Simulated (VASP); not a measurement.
Set up this calculation in VASP 6.6.1, as the native input.

| Quantity | Value |
| --- | --- |
| Task | single point |
| Functional | r2SCAN |
| Potentials or basis | VASP PAW PBE potentials, release 64 (Zr_sv, Zn) |
| Cutoff | 520 eV |
| k mesh | 6 × 6 × 6 |
| Occupations | gaussian, width 0.1 eV |
| Spin | no spin polarisation |
| Dipole correction | no |
| Further INCAR settings | ALGO = Normal; EDIFF = 1e-06; NBANDS = 19 |

The system is ZrZn.

```
Zr Zn
1.0
     3.33600    0.00000    0.00000
     0.00000    3.33600    0.00000
     0.00000    0.00000    3.33600
Zr Zn
1 1
Cartesian
  1.6680 1.6680 1.6680
  0.0000 0.0000 0.0000
```

The input as run:

POSCAR

```
ZrZn
1.0
    3.3360000000      0.0000000000      0.0000000000
    0.0000000000      3.3360000000      0.0000000000
    0.0000000000      0.0000000000      3.3360000000
Zr Zn
1 1
Direct
    0.5000000000      0.5000000000      0.5000000000
    0.0000000000      0.0000000000      0.0000000000
```

INCAR.step1

```
  PREC = Accurate
  ENCUT = 520
  ISMEAR = 0
  SIGMA = 0.1
  LREAL = False
  LASPH = True
  NELM = 80
  NBANDS = 19
  GGA = PE
  ALGO = Normal
  EDIFF = 1E-4
  LWAVE = True
  LCHARG = False
```

INCAR.step2

```
  PREC = Accurate
  ENCUT = 520
  EDIFF = 1E-6
  ISMEAR = 0
  SIGMA = 0.1
  LREAL = False
  LASPH = True
  NELM = 80
  ALGO = Normal
  ISIF = 2
  LWAVE = False
  LCHARG = True
  METAGGA = R2SCAN
  LMIXTAU = True
  LELF = True
  LVHAR = True
  NBANDS = 19
  ISTART = 1
```

KPOINTS

```
regular mesh
0
Gamma
  6 6 6
```

Potentials or basis: VASP PAW PBE potentials, release 64 (Zr_sv, Zn).

Run with:

```sh
$ cat potpaw_PBE.64/Zr_sv/POTCAR potpaw_PBE.64/Zn/POTCAR > POTCAR
$ cp INCAR.step1 INCAR
$ mpirun -np 1 vasp_std > vasp.out
$ cp INCAR.step2 INCAR
$ mpirun -np 1 vasp_std > vasp.out
```

Results of the run:

The pressure is -1.3 GPa and the band gap on the k mesh is none (metal or under the smearing width).

Caveat: the PAW data sets were made with another functional, which shifts forces and pressure a little.

It took 66 s on 1 thread of Intel(R) Xeon(R) Platinum 8488C (Sapphire Rapids) (shared host), peak memory 0.17 GiB.
